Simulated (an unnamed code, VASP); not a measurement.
# SnS2 (Berndtite-2T) in two plane-wave programs

Wanted: the spread between two codes on one cell, functional and k mesh. The cell is taken from a series of runs on this material, whose earlier steps may have relaxed, scaled, displaced or heated it; both programs get it as it stands.

Method: plane waves, with VASP 6.6.1 beside it; LDA and PBEsol, in the unnamed code.

## (1) The starting structure

It takes space group P-3m1 (No. 164, trigonal). The conventional cell has a = 3.639 Å, b = 3.639 Å, c = 5.868 Å, α = 90.00°, β = 90.00°, γ = 120.00°. Nearest to Sn lie 6 S at 2.56 Å. S has 3 Sn at 2.56 Å nearest. Farther neighbours and most contacts between anions are not listed.

As a file:

```cif
data_structure
_symmetry_space_group_name_H-M 'P-3m1'
_symmetry_Int_Tables_number 164
_cell_length_a 3.6390
_cell_length_b 3.6390
_cell_length_c 5.8680
_cell_angle_alpha 90.000
_cell_angle_beta 90.000
_cell_angle_gamma 120.000
_cell_volume 67.30
loop_
_atom_site_label
_atom_site_type_symbol
_atom_site_symmetry_multiplicity
_atom_site_Wyckoff_symbol
_atom_site_fract_x
_atom_site_fract_y
_atom_site_fract_z
_atom_site_occupancy
Sn1 Sn 1 a 0.00000 0.00000 0.00000 1
S1 S 2 d 0.33333 0.66667 0.25000 1
```

## (2) the unnamed code: dielectric response, LDA

The unnamed code runs on its PAW soft_1 files.

The response to a field tests empty states and converges slowly with the mesh.

Input file input.yaml:

```yaml
crystal:
  lattice:
    - [3.639, 0.0, 0.0]
    - [-1.8195, 3.1514664444, 0.0]
    - [0.0, 0.0, 5.868]
  atoms:
    - { symbol: Sn, position: [0.0, 0.0, 0.0] }
    - { symbol: S, position: [0.3333333333, 0.6666666667, 0.25] }
    - { symbol: S, position: [0.6666666667, 0.3333333333, 0.75] }
kpoints:
  mp_grid: { grid: [7, 7, 4] }
scf:
  occupations: { method: fixed }
hamiltonian:
  xc: lda
  pseudopotentials: { kind: paw, paw: { folder: soft_1 }, xc_functional: pbe }
dielectric: {}
```

Started as:

```console
$ dft run input.yaml --threads 4 --pin off --max-ram 8192MiB --backend cpu --events-out ev --progress --plain --runs-dir out
```

Numbers of over 12 decimals in the logs are rounded to 6 here.

Output:

```text
Engine: dft, x86_64-unknown-linux-gnu
Pseudopotentials: kind: paw
Pseudopotential: Sn, paw, valence charge 14, recommended cutoff 420 eV (normal), soft_1/Sn.paw
Pseudopotential: S, paw, valence charge 6, recommended cutoff 420 eV (normal), soft_1/S.paw
Functional definition: SPW92
  exchange = slater_x
  correlation = pw_c
Crystal: 3 atoms, lattice volume = 67.295 Å³
Basis set: ecut = 420 eV, 1315 PW (Γ), exchange–correlation on 50×50×80 points (8 copies of the dense FFT grid, shifted against one another)
Bands: 17, of which v1, the nominal top of the filled ones, is band 13 counted from 1 (12 counted from 0)
Symmetry: 12 space group operations
k-points: 60 of 196 (irreducible under 2 space group operations, time reversal used)
Non-local potential: Sn, projectors of the file, l = 0: 2, l = 1: 2, l = 2: 2, l = 3: 1
Non-local potential: S, projectors of the file, l = 0: 2, l = 1: 2, l = 2: 1
PAW form: soft (Blöchl's): semilocal exchange-correlation on the pseudo side does not see the compensation charge
PAW frozen core: Sn, regenerated for the run's functional, and the local potential with it (the file was generated under x = pbe(κ = 0.804, μ = 0.219515), c = pbe(β = 0.066725))
PAW frozen core: S, regenerated for the run's functional, and the local potential with it (the file was generated under x = pbe(κ = 0.804, μ = 0.219515), c = pbe(β = 0.066725))
PAW one-centre angular grid: Sn, 590 points (default); XC on 64 Gauss nodes
PAW one-centre angular grid: S, 110 points (default); XC on 64 Gauss nodes
Initial density: superposition of atomic densities (chi_scale 0.1, normalization cell, long waves kept (reshape's long-wave potential 0.08 eV rms))
Initial wavefunctions: pseudopotential atomic-orbital guess
Functional: x = slater, c = lda
SCF iter   1: F=—  HF=-7620.118108 eV  |F-HF|=—  |Δ(HF+E_count)|=         —  Δρ=3.00e-2  dr2=8.35e-1  ethr=3.10e-3  ⟨swp⟩=5.0  Hψ=5059  notcnv=0  defer=114
preconditioner: auto → Resta (q_TF=auto, 2.328 Å⁻¹)  ε∞=3.0  [insulator: Δε(μ)=1.377 eV  Ē_g=16.131 eV  n_scr=22 (ndim 8)  ℏωp=23.1 eV  f_vac=0.006  ε∞_Penn≈3.0]
SCF iter   2: F=—  HF=-7619.893178 eV  |F-HF|=—  |Δ(HF+E_count)|=   2.25e-1  Δρ=1.51e-2  dr2=1.62e-1  ethr=3.10e-3  ⟨swp⟩=2.0  Hψ=1612  notcnv=0  defer=112
SCF iter   3: F=—  HF=-7619.854151 eV  |F-HF|=—  |Δ(HF+E_count)|=   3.90e-2  Δρ=3.04e-3  dr2=4.95e-3  ethr=6.23e-4  ⟨swp⟩=2.1  Hψ=1483  notcnv=0  defer=118
SCF iter   4: F=—  HF=-7619.853945 eV  |F-HF|=—  |Δ(HF+E_count)|=   2.07e-4  Δρ=8.80e-4  dr2=8.33e-4  ethr=1.90e-5  ⟨swp⟩=3.4  Hψ=2191  notcnv=0  defer=120
SCF iter   5: F=—  HF=-7619.853617 eV  |F-HF|=—  |Δ(HF+E_count)|=   3.27e-4  Δρ=2.57e-4  dr2=9.29e-5  ethr=3.20e-6  ⟨swp⟩=2.0  Hψ=1920  notcnv=0  defer=120
SCF iter   6: F=—  HF=-7619.853624 eV  |F-HF|=—  |Δ(HF+E_count)|=   6.99e-6  Δρ=2.03e-4  dr2=6.93e-5  ethr=3.57e-7  ⟨swp⟩=3.3  Hψ=1745  notcnv=0  defer=118
SCF iter   7: F=—  HF=-7619.853608 eV  |F-HF|=—  |Δ(HF+E_count)|=   1.62e-5  Δρ=9.46e-5  dr2=1.36e-5  ethr=2.66e-7  ⟨swp⟩=2.0  Hψ=1220  notcnv=0  defer=45
SCF iter   8: F=—  HF=-7619.853604 eV  |F-HF|=—  |Δ(HF+E_count)|=   3.54e-6  Δρ=1.32e-5  dr2=2.59e-7  ethr=5.22e-8  ⟨swp⟩=2.0  Hψ=1343  notcnv=0
SCF iter   9: F=—  HF=-7619.853605 eV  |F-HF|=—  |Δ(HF+E_count)|=   3.67e-7  Δρ=2.84e-6  dr2=1.61e-8  ethr=9.96e-10  ⟨swp⟩=2.3  Hψ=1496  notcnv=0
SCF iter  10: F=—  HF=-7619.853605 eV  |F-HF|=—  |Δ(HF+E_count)|=   2.98e-9  Δρ=2.88e-7  dr2=1.25e-10  ethr=6.18e-11  ⟨swp⟩=2.3  Hψ=1437  notcnv=0
SCF iter  11: F=-7619.853605 eV  HF=-7619.853605 eV  |F-HF|=6.37e-12  |Δ(HF+E_count)|=  1.09e-11  Δρ=7.18e-8  dr2=8.66e-12  ethr=1.00e-12  ⟨swp⟩=5.0  Hψ=4163  notcnv=0
SCF 1 converged in 11 iterations: F = -7619.853605 eV  dr2 = 8.66e-12
  greatest PAW one-centre occupation: 0.995 electrons in one spin orbital (limit 2), on the Sn atom at site 0 (counted from 0), in its partial waves of l = 2
NSCF: frozen V_eff on 6 k-points
DFPT response loops at Γ: preconditioner auto → Resta (q_TF=auto, 2.328 Å⁻¹)  ε∞=6.9 (no band partly filled); β = 1.00, the filter's whole step (`scf.mixing.beta` (0.50) is not read by the response loops at its default; to damp them type it under 1.00, their step now; it binds the ground state too); Broyden in place of MSR1
── the response to a field inside a basis, on 10×10×6 k-points: an SCF that follows is theirs, and a resumed run solves both again ──
Bands: 14, of which v1, the nominal top of the filled ones, is band 13 counted from 1 (12 counted from 0)
k-points: 165 of 600 (irreducible under 4 space group operations)
Initial density: handed on by an earlier stage of this run
Initial wavefunctions: pseudopotential atomic-orbital guess (no wavefunctions were taken with the density)
Eigensolver: Dense (165 Hₖ)
SCF iter   1: F=—  HF=-7619.847941 eV  |F-HF|=—  |Δ(HF+E_count)|=         —  Δρ=1.57e-4  dr2=6.86e-6  ethr=1.00e-1
preconditioner: auto → Resta (q_TF=auto, 2.328 Å⁻¹)  ε∞=4.0  [insulator: Δε(μ)=1.295 eV  Ē_g=13.366 eV  n_scr=22 (ndim 8)  ℏωp=23.1 eV  f_vac=0.016  ε∞_Penn≈4.0]
SCF iter   2: F=—  HF=-7619.847941 eV  |F-HF|=—  |Δ(HF+E_count)|=   5.39e-9  Δρ=8.41e-5  dr2=1.59e-6  ethr=2.64e-8
SCF iter   3: F=-7619.847941 eV  HF=-7619.847941 eV  |F-HF|=1.14e-8  |Δ(HF+E_count)|=   1.99e-7  Δρ=1.14e-5  dr2=7.21e-8  ethr=6.11e-9
SCF 1 converged in 3 iterations: F = -7619.847941 eV  dr2 = 7.21e-8
DFPT response loops at Γ: preconditioner auto → Resta (q_TF=auto, 2.328 Å⁻¹)  ε∞=6.8 (no band partly filled); β = 1.00, the filter's whole step (`scf.mixing.beta` (0.50) is not read by the response loops at its default; to damp them type it under 1.00, their step now; it binds the ground state too); Broyden in place of MSR1
SCF converged after 11 iterations
Free energy (F): -7619.853605 eV
Harris-Foulkes:  -7619.853605 eV  (|F-HF|=6.37e-12)
Internal energy: -7619.853605 eV  (E = F + TS)
E sigma→0 (E₀):  -7619.853605 eV
Fermi energy:    6.463562 eV
--- Per-component energies (eV) ---
  E_band       = -121.110766
  E_kinetic    = 381.622866
  E_local      = -1754.913685  (includes V_loc(G=0)·N_el)
  E_nonlocal   = 221.287625
  E_hartree    = 813.209485
  E_xc         = -300.678884
  E_vxc        = -246.296666  (∫ρ·V_xc dr)
  E_paw        = -5381.454674  (= ΣΔE_a)
  E_vpaw       = -349.230068  (= ΣTr[D̂ρ^β])
  E_aug_tail   = 0.000280  (compensation charges beyond the density's cutoff)
  E_ewald      = -1599.657904
  E_core_change = 0.731286  (= ΣΔE_core)
  E_smearing   = -0.000000  (= −TS)
  E_closure    = -0.000000  (closes the sum)
  Σ components = -7619.853605   (vs F -7619.853605, Δ=0.00e0)
--- Band table (eV; the first three rows and the last of 60) ---
  k-point 0: bands = [... 9 lower, 5.7852, 6.0877, 6.0877, 6.4636, 8.1855, 9.8991, 11.7310, 11.7310]
  k-point 1: bands = [... 9 lower, 5.7340, 5.7340, 6.1664, 6.1664, 8.9330, 9.9439, 11.5929, 11.5929]
  k-point 2: bands = [... 9 lower, 5.6970, 5.6970, 6.2315, 6.2315, 9.4181, 9.9784, 11.4633, 11.4633]
  k-point 59: bands = [... 9 lower, 3.5685, 3.9536, 5.3734, 6.1639, 8.8844, 11.4273, 12.5735, 12.6877]
--- Dielectric response (ions clamped): 3 representative field directions + reference, inside a basis on a mesh of 600 k-points (Σ response iterations 18) ---
  ε∞ (high-frequency dielectric tensor):
        9.003058     0.000000     0.000000
        0.000000     9.003058     0.000000
        0.000000     0.000000     6.736507
  Born effective charges Z* (e; rows j = field, columns β = displacement):
    site 0:
         4.91397    0.00000    0.00000
         0.00000    4.91397    0.00000
         0.00000   -0.00000    1.85572
    site 1:
        -2.45699   -0.00000   -0.00000
         0.00000   -2.45699   -0.00000
        -0.00000    0.00000   -0.92786
    site 2:
        -2.45699   -0.00000   -0.00000
        -0.00000   -2.45699   -0.00000
        -0.00000    0.00000   -0.92786
  Z* charge neutrality: 5.931e-3 e pre-enforcement
  solved inside a basis spanned on kpoints, on 10×10×6 k-points, its susceptibility summed on 18×18×10: ε∞ is read to err by 3.2e-2, Z* by 3.7e-2 e (field_mesh: kpoints solves on kpoints); Z* is corrected for what the basis lacks
```

Wall time 1.9 min (4 threads of Intel Xeon at 2.50GHz (Skylake/Cascade Lake), shared host); peak memory 0.95 GiB.

(Part 1 of 3 ends here.)

[Lines on the potential files, build, host, timing and source positions are cut from VASP's logs without a mark.]

[Logs are printed without paths, hosts, clocks, repeated set-up lines and the standing remarks that a program may print on its own settings, such as how far it seeks lower states.]

[Hosts, paths, dates, database ids (printed as entryN), source tags and the programs' standing remarks are cut or masked in the printed files.]

[VASP runs that did not converge can be left out without a line of their own.]
